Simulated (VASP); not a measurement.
MnIr under changes of volume

One of the cells (13.264 Å³/atom); the others are scaled copies at fixed shape and fractional positions:

```xyz
2
Lattice="2.7076 0.0000 0.0000 0.0000 2.7076 0.0000 0.0000 0.0000 3.6185" Properties=species:S:1:pos:R:3 pbc="T T T"
Ir    0.0000    0.0000    0.0000
Mn    1.3538    1.3538    1.8093
```

```yaml
Program: VASP 6.6.1
Functional: PBE
Potentials_or_basis: VASP PAW PBE potentials, release 64 (Ir, Mn_pv)
Cutoff: 520 eV
k_mesh: 10 × 10 × 7
Occupations: fermi-dirac, width 0.05 eV
Spin: collinear spin, ferromagnetic start
Starting_moments: "[0.6, 4.0] μB"
```

```tsv
volume (Å³/atom)	energy over the lowest point (meV/atom)	pressure (GPa)	moment (μB per cell)
12.723	4.27	5.1	1.31
12.993	0.00	-0.4	1.44
13.264	?	?	?
13.805	38.77	-13.1	1.77
14.347	46.18	-9.5	2.94
```

Problem. What does the run at 13.264 Å³/atom give?

Solution. Energy over the lowest point 4.74 meV/atom; pressure -5.5 GPa; moment 1.53 μB per cell.

The energies don't lie on one smooth curve, so no fit is given. The run at 14.347 Å³/atom lies farthest off; its moment of 2.94 μB against 1.31 to 1.77 μB shows that it ended in another magnetic state.

Energies are extrapolated to zero smearing.

Time and hardware: 5 timed runs behind this (PBE equation of state; inputs of 2 atoms) took 61 s to 4 min of wall time each (median 72 s), on one MPI rank of Intel Xeon Platinum 8488C (Sapphire Rapids). Launch command: `mpirun -np 1 vasp_std > vasp.out`. The hosts were shared with other jobs, which can slow a run.
